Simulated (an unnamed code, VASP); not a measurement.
**LiAg: VASP beside the unnamed code**

Aim: how closely do two programs agree when they are given the same cell, functional and k mesh? The cell is taken from a series of VASP runs on this material, whose earlier steps may have relaxed, scaled or displaced it; both programs get it as it stands.

Calculated with the unnamed code; plane waves, with VASP 6.6.1 beside it; relaxation of cell and atoms at PBEsol with D3(BJ).

### Step 1. The structure

It takes space group Pm-3m (No. 221, cubic). The conventional cell has a = 3.024 Å, b = 3.024 Å, c = 3.024 Å, α = 90.00°, β = 90.00°, γ = 90.00°. Ag has 8 Li at 2.62 Å nearest. Nearest to Li lie 8 Ag at 2.62 Å. Farther neighbours are not listed.

Structure file:

```xyz
2
Lattice="3.0242 0.0000 0.0000 0.0000 3.0242 0.0000 0.0000 0.0000 3.0242" Properties=species:S:1:pos:R:3 pbc="T T T"
Ag    1.5121    1.5121    1.5121
Li    0.0000    0.0000    0.0000
```

### Step 2. VASP: relaxation of cell and atoms, PBEsol with D3(BJ)

The relaxed volume is the usual yardstick between codes: its relative difference is about their pressure difference at one cell divided by the bulk modulus.

Lines of VASP's logs that name or quote its potential files are left out.

Input file INCAR:

```
SYSTEM = LiAg
PREC = Accurate
ENCUT = 650
EDIFF = 1E-06
NELM = 100
ISMEAR = 1
SIGMA = 0.15
LREAL = .FALSE.
ALGO = Normal
GGA = PS
IVDW = 12
NBANDS = 13
LASPH = .TRUE.
LORBIT = 11
LWAVE = .FALSE.
LCHARG = .FALSE.
KPAR = 4
IBRION = 2
NSW = 50
ISIF = 3
EDIFFG = -0.006
```

Input file POSCAR:

```
LiAg
1.0
    3.0242450998      0.0000000000      0.0000000000
    0.0000000000      3.0242450998      0.0000000000
    0.0000000000      0.0000000000      3.0242450998
Ag Li
1 1
Direct
    0.5000000000      0.5000000000      0.5000000000
    0.0000000000      0.0000000000      0.0000000000
```

Input file KPOINTS:

```
Automatic mesh
0
Gamma
14 14 14
0 0 0
```

The projector-augmented-wave data sets are Ag and Li_sv (PBE family, release 64).

Launch:

```sh
$ mpirun -np 4 vasp_std
```

Numbers of over 12 decimals in the logs are rounded to 6 here.

Log:

```text
[banner, memory and clock lines left out]
running    4 mpi-ranks, on    1 nodes
 distrk:  each k-point on    1 cores,    4 groups
 distr:  one band on    1 cores,    1 groups

 POSCAR found type information on POSCAR AgLi
 POSCAR found :  2 types and       2 ions
|                                                                             |
|               ----> ADVICE to this user running VASP <----                  |
|                                                                             |
|     You enforced a specific xc type in the INCAR file but a different       |
|     [... a line on the potential file left out ...]
|     I HOPE YOU KNOW WHAT YOU ARE DOING!                                     |
|                                                                             |

 LDA part: xc-table for (Slater+PW92), standard interpolation
 POSCAR, INCAR and KPOINTS ok, starting setup
 FFT: planning ... GRIDC
 FFT: planning ... GRID_SOFT
 FFT: planning ... GRID
 WAVECAR not read
 entering main loop
       N       E                     dE             d eps       ncg     rms          rms(c)
DAV:   1     0.661306732721E+02    0.66131E+02   -0.74830E+03  3120   0.127E+03
DAV:   2    -0.480658696438E+01   -0.70937E+02   -0.66468E+02  3660   0.233E+02
DAV:   3    -0.644794686339E+01   -0.16414E+01   -0.16331E+01  4088   0.344E+01
DAV:   4    -0.648033311423E+01   -0.32386E-01   -0.32378E-01  3674   0.454E+00
DAV:   5    -0.648096548076E+01   -0.63237E-03   -0.63235E-03  3846   0.566E-01    0.608E+00
DAV:   6    -0.565123159928E+01    0.82973E+00   -0.47626E+00  3360   0.195E+01    0.283E+00
DAV:   7    -0.561872521435E+01    0.32506E-01   -0.10176E-01  3445   0.341E+00    0.115E+00
DAV:   8    -0.560864916415E+01    0.10076E-01   -0.38956E-03  3781   0.618E-01    0.198E-01
DAV:   9    -0.560792654044E+01    0.72262E-03   -0.76416E-04  3842   0.242E-01    0.290E-02
DAV:  10    -0.560792264169E+01    0.38987E-05   -0.22913E-05  3589   0.438E-02    0.653E-03
DAV:  11    -0.560792342334E+01   -0.78164E-06   -0.16340E-06  3553   0.133E-02
   1 F= -.64242759E+01 E0= -.64238914E+01  d E =-.642428E+01
 curvature:   0.00 expect dE= 0.000E+00 dE for cont linesearch  0.000E+00
 trial: gam= 0.00000 g(F)=  0.000E+00 g(S)=  0.467E-05 ort = 0.000E+00 (trialstep = 0.100E+01)
 search vector abs. value=  0.467E-05
 reached required accuracy - stopping structural energy minimisation
```

Hardware: 4 MPI ranks of AMD EPYC 7571, shared host.

Parts of OUTCAR (step 2):

```text
ion  position               nearest neighbor table
   1  0.500  0.500  0.500-   2 2.62   2 2.62   2 2.62   2 2.62   2 2.62   2 2.62   2 2.62   2 2.62

  LATTYP: Found a simple cubic cell.
 ALAT       =     3.0242450998

 Subroutine GETGRP returns: Found 48 space group operations
 (whereof 48 operations were pure point group operations)

The static configuration has the point symmetry O_h .

 Found    120 irreducible k-points:

   k-points           NKPTS =    120   k-points in BZ     NKDIM =    120   number of bands    NBANDS=     13

   dimension x,y,z NGX =    28 NGY =   28 NGZ =   28
   dimension x,y,z NGXF=    56 NGYF=   56 NGZF=   56

   ENCUT  =  650.0 eV  47.77 Ry    6.91 a.u.   6.29  6.29  6.29*2*pi/ulx,y,z

   NELECT =      14.0000    total number of electrons

 k-points in reciprocal lattice and weights: Automatic mesh
   0.00000000  0.00000000  0.00000000       0.000
   0.07142857  0.00000000  0.00000000       0.002
   0.14285714  0.00000000  0.00000000       0.002
   0.21428571  0.00000000  0.00000000       0.002
   0.28571429  0.00000000  0.00000000       0.002
   0.35714286  0.00000000  0.00000000       0.002
   0.42857143  0.00000000  0.00000000       0.002
   0.50000000  0.00000000  0.00000000       0.001
   0.07142857  0.07142857  0.00000000       0.004
[...]
0.50000000  0.50000000  0.42857143       0.002
   0.50000000  0.50000000  0.50000000       0.000

 average (electrostatic) potential at core
       1 -73.0800       2 -57.8578

 E-fermi :   6.3462

 k-point     1 :       0.0000    0.0000    0.0000
  band No.  band energies     occupation
    ...
      3       0.4904      2.00000
      4       0.4904      2.00000
      5       2.2886      2.00000
      6       2.2886      2.00000
      7       2.2886      2.00000
      8      13.6648      0.00000
      9      13.6648      0.00000
     10      13.6648      0.00000
     11      18.9723      0.00000
     12      18.9723      0.00000
    ...

 k-point     2 :       0.0714    0.0000    0.0000
  band No.  band energies     occupation
    ...
      3       0.5012      2.00000
      4       0.5353      2.00000
      5       2.2511      2.00000
      6       2.2511      2.00000
      7       2.2917      2.00000
      8      13.1047      0.00000
      9      13.7978      0.00000
     10      13.7978      0.00000
     11      18.9449      0.00000
     12      19.5336      0.00000
    ...

 k-point     3 :       0.1429    0.0000    0.0000
  band No.  band energies     occupation
    ...
      3       0.5318      2.00000
      4       0.7049      2.00000
      5       2.1486      2.00000
      6       2.1486      2.00000
      7       2.3004      2.00000
      8      11.8649      0.00000
      9      14.1872      0.00000
     10      14.1872      0.00000
     11      18.8652      0.00000
     12      20.6851      0.00000
    ...

 Edisp (eV)   -0.81635

  Total       0.00803     0.00803     0.00803    -0.00000    -0.00000     0.00000
  in kB       0.46533     0.46533     0.46533    -0.00000    -0.00000     0.00000
  external pressure =        0.47 kB  Pullay stress =        0.00 kB

  energy-cutoff  :      650.00
  volume of cell :       27.66
      direct lattice vectors                 reciprocal lattice vectors
     3.024245100  0.000000000  0.000000000     0.330661030  0.000000000  0.000000000
     0.000000000  3.024245100  0.000000000     0.000000000  0.330661030  0.000000000
     0.000000000  0.000000000  3.024245100     0.000000000  0.000000000  0.330661030

 POSITION                                       TOTAL-FORCE (eV/Angst)
 -----------------------------------------------------------------------------------
      1.51212      1.51212      1.51212         0.000000      0.000000      0.000000
      0.00000      0.00000      0.00000         0.000000      0.000000      0.000000
 -----------------------------------------------------------------------------------
    total drift:                                0.000000      0.000000      0.000000

  FREE ENERGIE OF THE ION-ELECTRON SYSTEM (eV)
  ---------------------------------------------------
  free  energy   TOTEN  =        -6.4242758879 eV

  energy  without entropy=       -6.4231223054  energy(sigma->0) =       -6.42389136

 reached required accuracy - stopping structural energy minimisation

 total charge
# of ion       s       p       d       tot
------------------------------------------
    1        0.531   0.285   9.112   9.928
    2        2.042   0.089   0.000   2.131
--------------------------------------------------
tot          2.573   0.374   9.112  12.059

[... 3 further parts left out ...]
```

Dispersion corrections of this kind ignore metallic screening and tend to overbind metals.

### Step 3. The unnamed code: relaxation of cell and atoms, PBEsol with D3(BJ)

The unnamed code runs on its default PAW (the set named soft_2) files.

The same cell, functional, mesh and smearing now go to the unnamed code, which takes its cutoff from its data sets.

Input file input.yaml:

```yaml
crystal:
  lattice:
    - [3.0242450998, 0.0, 0.0]
    - [0.0, 3.0242450998, 0.0]
    - [0.0, 0.0, 3.0242450998]
  atoms:
    - { symbol: Ag, position: [0.5, 0.5, 0.5] }
    - { symbol: Li, position: [0.0, 0.0, 0.0] }
hamiltonian:
  xc: pbesol
  pseudopotentials: { kind: paw }
  dispersion: d3bj
kpoints:
  mp_grid: { grid: [14, 14, 14] }
scf:
  occupations: { method: methfessel_paxton, width: 0.15 }
relax:
  f_tol: 0.01
  max_steps: 60
  cell: { stress_tol: 0.05 }
output:
  forces: true
  stress: true
```

Launch:

```sh
$ dft run input.yaml --threads 4 --pin off --max-ram 9216MiB --backend cpu --events-out ev --progress --plain --runs-dir out
```

Log:

```text
Engine: dft, x86_64-unknown-linux-gnu
Pseudopotentials: kind: paw
Pseudopotential: Ag, paw, valence charge 19, recommended cutoff 420 eV (normal), Ag.paw
Pseudopotential: Li, paw, valence charge 3, recommended cutoff 420 eV (normal), Li.paw
Functional definition: PBEsol
  exchange = pbesol_x
  correlation = pbesol_c
Crystal: 2 atoms, lattice volume = 27.660 Å³
Basis set: ecut = 420 eV, 515 PW (Γ), exchange–correlation on 48×48×48 points (8 copies of the dense FFT grid, shifted against one another)
Bands: 15, of which v1, the nominal top of the filled ones, is band 11 counted from 1 (10 counted from 0)
Symmetry: 48 space group operations
Space group: Pm-3m (ITA 221), of the structure as read, at distance tolerance 3.0e-5 Å
k-points: 120 of 2744
Non-local potential: Ag, projectors of the file, l = 0: 3, l = 1: 2, l = 2: 2, l = 3: 1
Non-local potential: Li, projectors of the file, l = 0: 3, l = 1: 2, l = 2: 1
PAW form: soft (Blöchl's): semilocal exchange-correlation on the pseudo side does not see the compensation charge
PAW frozen core: Ag, regenerated for the run's functional, and the local potential with it (the file was generated under x = pbe(κ = 0.804, μ = 0.219515), c = pbe(β = 0.066725))
PAW one-centre angular grid: Ag, 590 points (default); XC on 64 Gauss nodes
PAW one-centre angular grid: Li, 110 points (default); XC on 64 Gauss nodes
Initial density: superposition of atomic densities (neutral atoms: chi_scale 0, normalization atom), corrected by the library's trained network
Initial wavefunctions: pseudopotential atomic-orbital guess
Functional: x = pbesol(κ = 0.804, μ = 0.123457), c = pbesol(β = 0.046)
SCF iter   1: F=—  HF=-7726.400692 eV  |F-HF|=—  |Δ(HF+E_count)|=         —  Δρ=6.66e-3  dr2=1.17e-2  ethr=1.77e-3  ⟨swp⟩=4.3  Hψ=7919  notcnv=0
preconditioner: auto → none  [metal: Δε(μ)=0.039 eV  Ē_g=11.665 eV  σ=0.150 eV  W_gap=0.21  n_scr=6 (ndim 8)  ℏωp=24.5 eV  f_vac=0.000  D(μ)=0.83/eV (n_scr^D=6)  sad-step TF]
SCF iter   2: F=—  HF=-7726.397304 eV  |F-HF|=—  |Δ(HF+E_count)|=   3.39e-3  S|Δr|=    0.00e0  Δρ=1.47e-3  dr2=4.12e-4  ethr=5.31e-5  ⟨swp⟩=2.5  Hψ=3851  notcnv=0
SCF iter   3: F=—  HF=-7726.397074 eV  |F-HF|=—  |Δ(HF+E_count)|=   2.30e-4  S|Δr|=    0.00e0  Δρ=4.93e-4  dr2=2.37e-5  ethr=1.87e-6  ⟨swp⟩=2.6  Hψ=2463  notcnv=0
SCF iter   4: F=—  HF=-7726.397061 eV  |F-HF|=—  |Δ(HF+E_count)|=   1.26e-5  S|Δr|=    0.00e0  Δρ=9.66e-5  dr2=2.50e-6  ethr=1.08e-7  ⟨swp⟩=2.0  Hψ=2997  notcnv=0
SCF iter   5: F=-7726.397061 eV  HF=-7726.397061 eV  |F-HF|=2.97e-8  |Δ(HF+E_count)|=   1.22e-7  S|Δr|=    0.00e0  Δρ=1.19e-5  dr2=3.00e-8  ethr=4.55e-10  ⟨swp⟩=3.0  Hψ=7250  notcnv=0
SCF 1 converged in 5 iterations: F = -7726.397061 eV  dr2 = 3.00e-8
  greatest PAW one-centre occupation: 1.001 electrons in one spin orbital (limit 2), on the Ag atom at site 0 (counted from 0), in its partial waves of l = 0
relax step   1: F+E_penalty+E_count = -7726.39706130 eV  Δ(F+E_penalty+E_count) = +0.000e0 eV  max|allowed force component| = 2.021e-28 eV/Å  Δτ_max = 0.0000 Å  P = +0.138 GPa  Ω = 27.660 Å³  (5 SCF iters, dr2 threshold 1.00e-7 eV, accepted)
[...]
relax step   2: F+E_penalty+E_count = -7726.39707754 eV  Δ(F+E_penalty+E_count) = -1.624e-5 eV  max|allowed force component| = 4.227e-29 eV/Å  Δτ_max = 0.0000 Å  P = +0.008 GPa  Ω = 27.718 Å³  energy of the carried Pulay correction = -1.029e-5 eV  (4 SCF iters, dr2 threshold 4.74e-8 eV, accepted)
[...]
relax step   3: F+E_penalty+E_count = -7726.39708836 eV  Δ(F+E_penalty+E_count) = -1.083e-5 eV  max|allowed force component| = 4.174e-29 eV/Å  Δτ_max = 0.0000 Å  P = +0.007 GPa  Ω = 27.718 Å³  stress off target by 7.31e-3 GPa  SCF on the basis re-selected at this cell (its energy is not comparable with the rows above)  (4 SCF iters)
basis re-selected at this cell: Δ(F+E_penalty+E_count) = -1.083e-5 eV, ΔP = -0.001 GPa vs the last step (what re-selecting the basis moved, of the pressure what is left beyond the Pulay correction that the steps carried, after the strain that the cell walked since its last selection, with what the two solves' SCF thresholds leave and, on support functions, any second-order correction that the steps lacked; it is no m [...]
SCF converged after 4 iterations
Stability not checked: this state was not tested for a lower state beside it, because cold or Methfessel-Paxton smearing, or corrected tetrahedra, fill the levels in a way that the test cannot read (fill_not_monotonic; see scf.lower_state_search)
Free energy (F): -7726.397088 eV
Harris-Foulkes:  -7726.397088 eV  (|F-HF|=3.64e-12)
Internal energy: -7726.395946 eV  (E = F + TS)
E sigma→0 (E₀):  -7726.396803 eV
Entropy (-TS):   -0.001142 eV (-0.571 meV/atom)
Fermi energy:    12.101003 eV
--- Per-component energies (eV) ---
  E_band       = -396.688688
  E_kinetic    = 551.570139
  E_local      = -2798.969791  (includes V_loc(G=0)·N_el)
  E_nonlocal   = 48.374930
  E_hartree    = 1237.130402
  E_xc         = -195.344817
  E_vxc        = -249.527166  (∫ρ·V_xc dr)
  E_paw        = -3853.673401  (= ΣΔE_a)
  E_vpaw       = -422.398061  (= ΣTr[D̂ρ^β])
  E_aug_tail   = 0.000328  (compensation charges beyond the density's cutoff)
  E_ewald      = -2714.991644
  E_disp       = -0.814831  (pairwise vdW)
  E_core_change = 0.322739  (= ΣΔE_core)
  E_smearing   = -0.001142  (= −TS)
  E_closure    = 0.000000  (closes the sum)
  Σ components = -7726.397088   (vs F -7726.397088, Δ=0.00e0)
--- Forces (eV/Å), atoms counted from 1 ---
  atom   1  Ag     0.00000000    -0.00000000    -0.00000000
  atom   2  Li    -0.00000000    -0.00000000    -0.00000000
  max |Σ_I F_I| component: 8.48e-29 eV/Å
--- Stress (GPa, compression-positive) ---
        0.007312      -0.000000      -0.000000
       -0.000000       0.007312      -0.000000
       -0.000000      -0.000000       0.007312
  P = ⅓ Tr σ = 0.0073 GPa (0.073 kbar)
--- Relaxed structure (2 steps of the walk, 2 accepted, 1 SCFs on fresh bases) ---
  F+E_penalty+E_count = -7726.39708836 eV   max|allowed force component| = 4.174e-29 eV/Å   (the final SCF, on the basis selected at the relaxed cell)
  cell:  # Å, volume = 27.7184 Å³
    - [3.026377, 0, 0]
    - [0, 3.026377, 0.0]
    - [0.0, 0.0, 3.026377]
  atoms:
    - { symbol: Ag, position: [0.500000, 0.500000, 0.500000] }
    - { symbol: Li, position: [0, 0, 0] }
```

The job ended after 1.4 s (4 threads of Intel Xeon Platinum 8488C (Sapphire Rapids), shared host; peak memory 0.42 GiB).

### Step 4. Differences

Known differences besides the potentials themselves: both relaxations stop at a tolerance, which leaves soft axes loose, and VASP keeps its plane-wave basis; the data sets hold 22 valence electrons in the unnamed code (default PAW (the set named soft_2) files) and 14 in VASP; the cutoff is 420 eV in the unnamed code and 650 eV in VASP; the unnamed code makes its cores anew for this functional, VASP keeps those of its PBE data sets; the unnamed code adds a Pulay correction to the stress that steers its cell, VASP none. Total energies have different zeros and are not compared.

Both answers:

```
                                         quantity  unnamed  VASP  difference
                                      volume (Å³)   27.72  27.66     +0.21 %
edge a after relaxation, in the typed setting (Å)   3.026  3.024     +0.07 %
```

The walks stopped with 0.01 GPa left in the unnamed code and 0.05 GPa in VASP; each walk ends within a tolerance, so the volume difference is uncertain by about these residues over the bulk modulus, most in soft cells.

### Step 5. Outcome

- difference in volume (relaxation of cell and atoms, PBEsol with D3(BJ)): 0.21 %

**Reading.** The difference in volume is 0.21 % (relaxation of cell and atoms, PBEsol with D3(BJ)), within the 1.2 % picked in this series as the mark of a large difference, as far as the stopping tolerances let one tell. How closely two codes agree says nothing of how well the functional describes the real material.

[Lines on the potential files, build, host, timing and source positions are cut from VASP's logs without a mark.]

[Logs are printed without paths, hosts, clocks, repeated set-up lines and the standing remarks that a program may print on its own settings, such as how far it seeks lower states.]

[Hosts, paths, dates, database ids (printed as entryN), source tags and the programs' standing remarks are cut or masked in the printed files.]
